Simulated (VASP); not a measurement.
**A vacancy on the La site in a supercell of Lanthanum**

Aim: the formation energy and local structure of a vacancy on the La site in Lanthanum. The start is a cell from a database of measured crystal structures.

Main program and level: VASP 6.6.1; PBE; plane waves and PAW (La).

### Step 1. The host crystal

The structure is hexagonal, space group P6_3/mmc (No. 194). The conventional cell has a = 3.770 Å, b = 3.770 Å, c = 12.159 Å, α = 90.00°, β = 90.00°, γ = 120.00°. La has 12 La at 3.74 to 3.77 Å nearest. Nearest to La lie 12 La at 3.74 to 3.77 Å.

Coordinates:

```xyz
4
Lattice="3.7700 0.0000 0.0000 -1.8850 3.2649 0.0000 0.0000 0.0000 12.1590" Properties=species:S:1:pos:R:3 pbc="T T T"
La    1.8850    1.0883    3.0398
La    0.0000    2.1766    9.1193
La    0.0000    0.0000    6.0795
La    0.0000    0.0000    0.0000
```

### Step 2. The host at zero pressure

The later steps need the crystal at this functional's own lattice; a raised cutoff keeps the stress reliable while the cell changes.

INCAR

```
SYSTEM = La
PREC = Accurate
ENCUT = 350
EDIFF = 1E-06
NELM = 120
ISMEAR = 1
SIGMA = 0.15
LREAL = .FALSE.
ALGO = Normal
GGA = PE
NBANDS = 28
LASPH = .TRUE.
LORBIT = 11
LWAVE = .FALSE.
LCHARG = .FALSE.
KPAR = 4
IBRION = 2
NSW = 40
ISIF = 3
EDIFFG = -0.02
POTIM = 0.4
```

POSCAR

```
La
1.0
    3.7700000000      0.0000000000      0.0000000000
   -1.8850000000      3.2649157723      0.0000000000
    0.0000000000      0.0000000000     12.1590000000
La
4
Direct
    0.6666666667      0.3333333333      0.2500000000
    0.3333333333      0.6666666667      0.7500000000
    0.0000000000      0.0000000000      0.5000000000
    0.0000000000      0.0000000000      0.0000000000
```

KPOINTS

```
Automatic mesh
0
Gamma
7 7 2
0 0 0
```

The projector-augmented-wave data sets are La (PBE family, release 64).

Launch:

```bash
> mpirun -np 4 vasp_std
```

Output:

```text
[banner, memory and clock lines left out]
running    4 mpi-ranks, on    1 nodes
 distrk:  each k-point on    1 cores,    4 groups
 distr:  one band on    1 cores,    1 groups

 POSCAR found type information on POSCAR La
 POSCAR found :  1 types and       4 ions
 LDA part: xc-table for (Slater+PW92), standard interpolation
 POSCAR, INCAR and KPOINTS ok, starting setup
 FFT: planning ... GRIDC
 FFT: planning ... GRID_SOFT
 FFT: planning ... GRID
 WAVECAR not read
 entering main loop
       N       E                     dE             d eps       ncg     rms          rms(c)
DAV:   1     0.520685275861E+03    0.52069E+03   -0.11646E+04   904   0.156E+03
DAV:   2     0.824989636248E+02   -0.43819E+03   -0.43115E+03  1328   0.410E+02
DAV:   3    -0.730629899918E+01   -0.89805E+02   -0.88445E+02  1544   0.237E+02
DAV:   4    -0.177064905936E+02   -0.10400E+02   -0.10032E+02  1688   0.762E+01
DAV:   5    -0.193608445396E+02   -0.16544E+01   -0.16150E+01  1784   0.295E+01    0.486E+00
DAV:   6    -0.195481281662E+02   -0.18728E+00   -0.21449E+00  1736   0.108E+01    0.246E+00
DAV:   7    -0.195663450698E+02   -0.18217E-01   -0.26610E-01  1744   0.377E+00    0.604E-01
DAV:   8    -0.195722772976E+02   -0.59322E-02   -0.34737E-02  1760   0.128E+00    0.158E-01
DAV:   9    -0.195733661870E+02   -0.10889E-02   -0.33495E-03  1744   0.377E-01    0.107E-01
DAV:  10    -0.195738669734E+02   -0.50079E-03   -0.23198E-03  1472   0.296E-01    0.318E-02
DAV:  11    -0.195739093313E+02   -0.42358E-04   -0.15090E-04  1744   0.123E-01    0.243E-02
DAV:  12    -0.195739142524E+02   -0.49210E-05   -0.51433E-05  1408   0.422E-02    0.824E-03
DAV:  13    -0.195739148807E+02   -0.62836E-06   -0.73155E-06  1376   0.270E-02
   1 F= -.19573915E+02 E0= -.19573166E+02  d E =-.195739E+02
 curvature:   0.00 expect dE= 0.000E+00 dE for cont linesearch  0.000E+00
 trial: gam= 0.00000 g(F)=  0.170E-46 g(S)=  0.309E-02 ort = 0.000E+00 (trialstep = 0.100E+01)
 search vector abs. value=  0.309E-02
 bond charge predicted
       N       E                     dE             d eps       ncg     rms          rms(c)
DAV:   1    -0.195963118675E+02   -0.22398E-01   -0.72206E-01  1504   0.920E+00    0.676E-01
DAV:   2    -0.195802615362E+02    0.16050E-01   -0.56659E-02  1488   0.239E+00    0.317E-01
DAV:   3    -0.195759041615E+02    0.43574E-02   -0.27345E-02  1536   0.128E+00    0.757E-02
DAV:   4    -0.195759272208E+02   -0.23059E-04   -0.23033E-03  1552   0.482E-01    0.295E-02
DAV:   5    -0.195759881302E+02   -0.60909E-04   -0.32512E-04  1672   0.120E-01    0.300E-02
DAV:   6    -0.195760038917E+02   -0.15761E-04   -0.67874E-05  1468   0.581E-02    0.201E-02
DAV:   7    -0.195760149407E+02   -0.11049E-04   -0.80210E-05  1592   0.736E-02    0.682E-03
DAV:   8    -0.195760099978E+02    0.49430E-05   -0.47248E-06   936   0.244E-02    0.251E-03
DAV:   9    -0.195760105689E+02   -0.57109E-06   -0.49037E-07   704   0.158E-02
   2 F= -.19576011E+02 E0= -.19575210E+02  d E =-.209569E-02
[...]
3 F= -.19576289E+02 E0= -.19575480E+02  d E =-.237413E-02
[...]
4 F= -.19576326E+02 E0= -.19575519E+02  d E =-.241160E-02
 curvature:  -0.78 expect dE=-0.137E-03 dE for cont linesearch -0.144E-06
 trial: gam= 0.04927 g(F)=  0.278E-46 g(S)=  0.176E-03 ort = 0.240E-04 (trialstep = 0.112E+01)
 search vector abs. value=  0.186E-03
 bond charge predicted
       N       E                     dE             d eps       ncg     rms          rms(c)
DAV:   1    -0.195771231418E+02   -0.79621E-03   -0.48932E-02  1504   0.364E+00    0.118E-01
DAV:   2    -0.195766439250E+02    0.47922E-03   -0.15746E-03  1624   0.437E-01    0.610E-02
DAV:   3    -0.195764811030E+02    0.16282E-03   -0.84857E-04  1696   0.284E-01    0.156E-02
DAV:   4    -0.195764795715E+02    0.15315E-05   -0.53429E-05  1536   0.585E-02    0.961E-03
DAV:   5    -0.195764790576E+02    0.51386E-06   -0.33571E-06  1040   0.171E-02
   5 F= -.19576479E+02 E0= -.19575800E+02  d E =-.152577E-03
 trial-energy change:   -0.000153  1 .order   -0.000143   -0.000198   -0.000087
 step:   1.6158(harm=  1.9948)  dis= 0.00000  next Energy=   -19.576499 (dE=-0.173E-03)
 reached required accuracy - stopping structural energy minimisation
```

The job ended after 34 s (4 MPI ranks of Intel Xeon Platinum 8488C (Sapphire Rapids), shared host; peak memory 0.89 GiB).

Lines that name or quote the potential files are left out of all logs, and their timing lines are given in words.

Parts of OUTCAR (step 2):

```text
ion  position               nearest neighbor table
   1  0.667  0.333  0.250-
   2  0.333  0.667  0.750-
   3  0.000  0.000  0.500-
   4  0.000  0.000  0.000-

  LATTYP: Found a hexagonal cell.
 ALAT       =     3.7700000000
 C/A-ratio  =     3.2251989390

 Subroutine GETGRP returns: Found 24 space group operations
 (whereof 12 operations were pure point group operations)

The static configuration has the point symmetry D_3d.
 The point group associated with its full space group is D_6h.

 Found     16 irreducible k-points:

   k-points           NKPTS =     16   k-points in BZ     NKDIM =     16   number of bands    NBANDS=     28

   dimension x,y,z NGX =    24 NGY =   24 NGZ =   80
   dimension x,y,z NGXF=    48 NGYF=   48 NGZF=  160

   ENCUT  =  350.0 eV  25.72 Ry    5.07 a.u.   5.75  5.75 18.55*2*pi/ulx,y,z

   NELECT =      44.0000    total number of electrons

 k-points in reciprocal lattice and weights: Automatic mesh
   0.00000000  0.00000000  0.00000000       0.010
   0.14285714  0.00000000  0.00000000       0.061
   0.28571429  0.00000000  0.00000000       0.061
   0.42857143  0.00000000  0.00000000       0.061
   0.14285714  0.14285714  0.00000000       0.061
   0.28571429  0.14285714  0.00000000       0.122
   0.42857143  0.14285714  0.00000000       0.061
   0.28571429  0.28571429  0.00000000       0.061
   0.00000000  0.00000000  0.50000000       0.010
[...]
0.42857143  0.14285714  0.50000000       0.061
   0.28571429  0.28571429  0.50000000       0.061

 average (electrostatic) potential at core
       1 -96.3452       2 -96.3452       3 -96.3278       4 -96.3278

 E-fermi :   7.8999

 k-point     1 :       0.0000    0.0000    0.0000
  band No.  band energies     occupation
    ...
     16      -7.9342      2.00000
     17       4.7383      2.00000
     18       6.0446      2.00000
     19       6.0491      2.00000
     20       6.1736      2.00000
     21       8.4102     -0.00002
     22       8.5307     -0.00000
     23       9.1604     -0.00000
     24       9.1985     -0.00000
     25       9.1986     -0.00000
    ...

 k-point     2 :       0.1429    0.0000    0.0000
  band No.  band energies     occupation
    ...
     17       5.2543      2.00000
     18       6.4841      2.00000
     19       6.4958      2.00000
     20       6.6539      2.00000
     21       7.9157      0.82250
     22       8.1823     -0.02293
     23       8.3694     -0.00009
     24       8.4307     -0.00001
     25       8.6295     -0.00000
     26       9.0983     -0.00000
    ...

 k-point     3 :       0.2857    0.0000    0.0000
  band No.  band energies     occupation
    ...
     18       6.6091      2.00000
     19       6.6104      2.00000
     20       7.1126      2.00000
     21       7.5205      2.00203
     22       7.5912      2.01321
     23       8.0977     -0.06853
     24       8.3481     -0.00020
     25       8.6770     -0.00000
     26       8.9463     -0.00000
     27       9.1812     -0.00000
    ...

  Total       -0.0036362     -0.0036362      0.0601719      0.0000000     -0.0000000      0.0000000
  in kB       -0.0394170     -0.0394170      0.6522793      0.0000000     -0.0000000      0.0000000
  external PRESSURE =       0.1911484 kB  Pullay stress =       0.0000000 kB

  energy-cutoff  :      350.00
  volume of cell :      147.80
      direct lattice vectors                 reciprocal lattice vectors
     3.745700358 -0.000000000  0.000000000     0.266972770  0.154136801  0.000000000
    -1.872850179  3.243871665 -0.000000000    -0.000000000  0.308273601  0.000000000
    -0.000000000 -0.000000000 12.163939459    -0.000000000  0.000000000  0.082210209

 POSITION                                       TOTAL-FORCE (eV/Angst)
 -----------------------------------------------------------------------------------
      1.87285      1.08129      3.04098        -0.000000      0.000000      0.000000
     -0.00000      2.16258      9.12295         0.000000     -0.000000     -0.000000
     -0.00000     -0.00000      6.08197        -0.000000      0.000000      0.000000
      0.00000      0.00000      0.00000        -0.000000     -0.000000      0.000000
 -----------------------------------------------------------------------------------
    total drift:                                0.000000     -0.000000      0.000000

  FREE ENERGIE OF THE ION-ELECTRON SYSTEM (eV)
  ---------------------------------------------------
  free  energy   TOTEN  =       -19.5764790576 eV

  energy  without entropy=      -19.5744432424  energy(sigma->0) =      -19.57580045

 reached required accuracy - stopping structural energy minimisation

 total charge
# of ion       s       p       d       f       tot
--------------------------------------------------
    1        2.069   5.558   0.889   0.078   8.594
    2        2.069   5.558   0.889   0.078   8.594
    3        2.067   5.551   0.896   0.088   8.602
    4        2.067   5.551   0.896   0.088   8.602
--------------------------------------------------
tot          8.272  22.218   3.569   0.333  34.392

[... 3 further parts left out ...]
```

CONTCAR:

```
La
   1.00000000000000
     3.7457003575610996   -0.0000000000000000    0.0000000000000000
    -1.8728501787805498    3.2438716646444021   -0.0000000000000000
    -0.0000000000000000   -0.0000000000000000   12.1639394591924344
  La
     4
Direct
     0.6666666667000030    0.3333333332999970    0.2500000000000000
     0.3333333332999970    0.6666666667000030    0.7500000000000000
     0.0000000000000000    0.0000000000000000    0.5000000000000000
     0.0000000000000000    0.0000000000000000    0.0000000000000000
```

The k-mesh is coarse for a metal. The run keeps the 24 symmetry operations of its start, so it cannot find a distortion of lower symmetry.

The steps of the relaxation:

```tsv
step	energy less that of the first step (eV)	largest force (eV/Å)	pressure (GPa)	volume (Å³)
1	0.0000	0.0000	-0.31	149.66
2	-0.0021	0.0000	-0.09	148.42
3	-0.0024	0.0000	0.08	147.49
4	-0.0024	0.0000	0.04	147.70
5	-0.0026	0.0000	0.02	147.80
```

```tsv
conventional cell, symmetrised	before	after	change
a (Å)	3.770	3.746	-0.6 %
b (Å)	3.770	3.746	-0.6 %
c (Å)	12.159	12.164	+0.0 %
volume (Å³/atom)	37.42	36.95	-1.2 %
```

The relaxed structure:

```cif
data_structure
_symmetry_space_group_name_H-M 'P 1'
_symmetry_Int_Tables_number 1
_cell_length_a 3.7457
_cell_length_b 3.7457
_cell_length_c 12.1639
_cell_angle_alpha 90.000
_cell_angle_beta 90.000
_cell_angle_gamma 120.000
_cell_volume 147.80
loop_
_atom_site_label
_atom_site_type_symbol
_atom_site_fract_x
_atom_site_fract_y
_atom_site_fract_z
_atom_site_occupancy
La1 La 0.66667 0.33333 0.25000 1
La2 La 0.33333 0.66667 0.75000 1
La3 La 0.00000 0.00000 0.50000 1
La4 La 0.00000 0.00000 0.00000 1
```

This step gave:

```
electronic cycles                               : 42
electrons                                       : 44
free energy (TOTEN)                             : -19.58 eV
energy at zero smearing                         : -19.58 eV
Fermi energy                                    : 7.900 eV
labelled metallic, from the levels on this mesh : yes
```

The run ended after 5 ionic steps, 0.003 eV below its first step, once forces and stress met EDIFFG = -0.02.

[end of part 1 of 4]

[Lines on the potential files, build, host, timing and source positions are cut from VASP's logs without a mark.]

[Logs are printed without paths, hosts, clocks, repeated set-up lines and the standing remarks that a program may print on its own settings, such as how far it seeks lower states.]

[Hosts, paths, dates, database ids (printed as entryN), source tags and the programs' standing remarks are cut or masked in the printed files.]

[In band tables of VASP the shares of atoms and orbitals are scaled to a sum of 1 inside the atoms' spheres.]

[Runs that stopped without an error message from VASP are left out.]
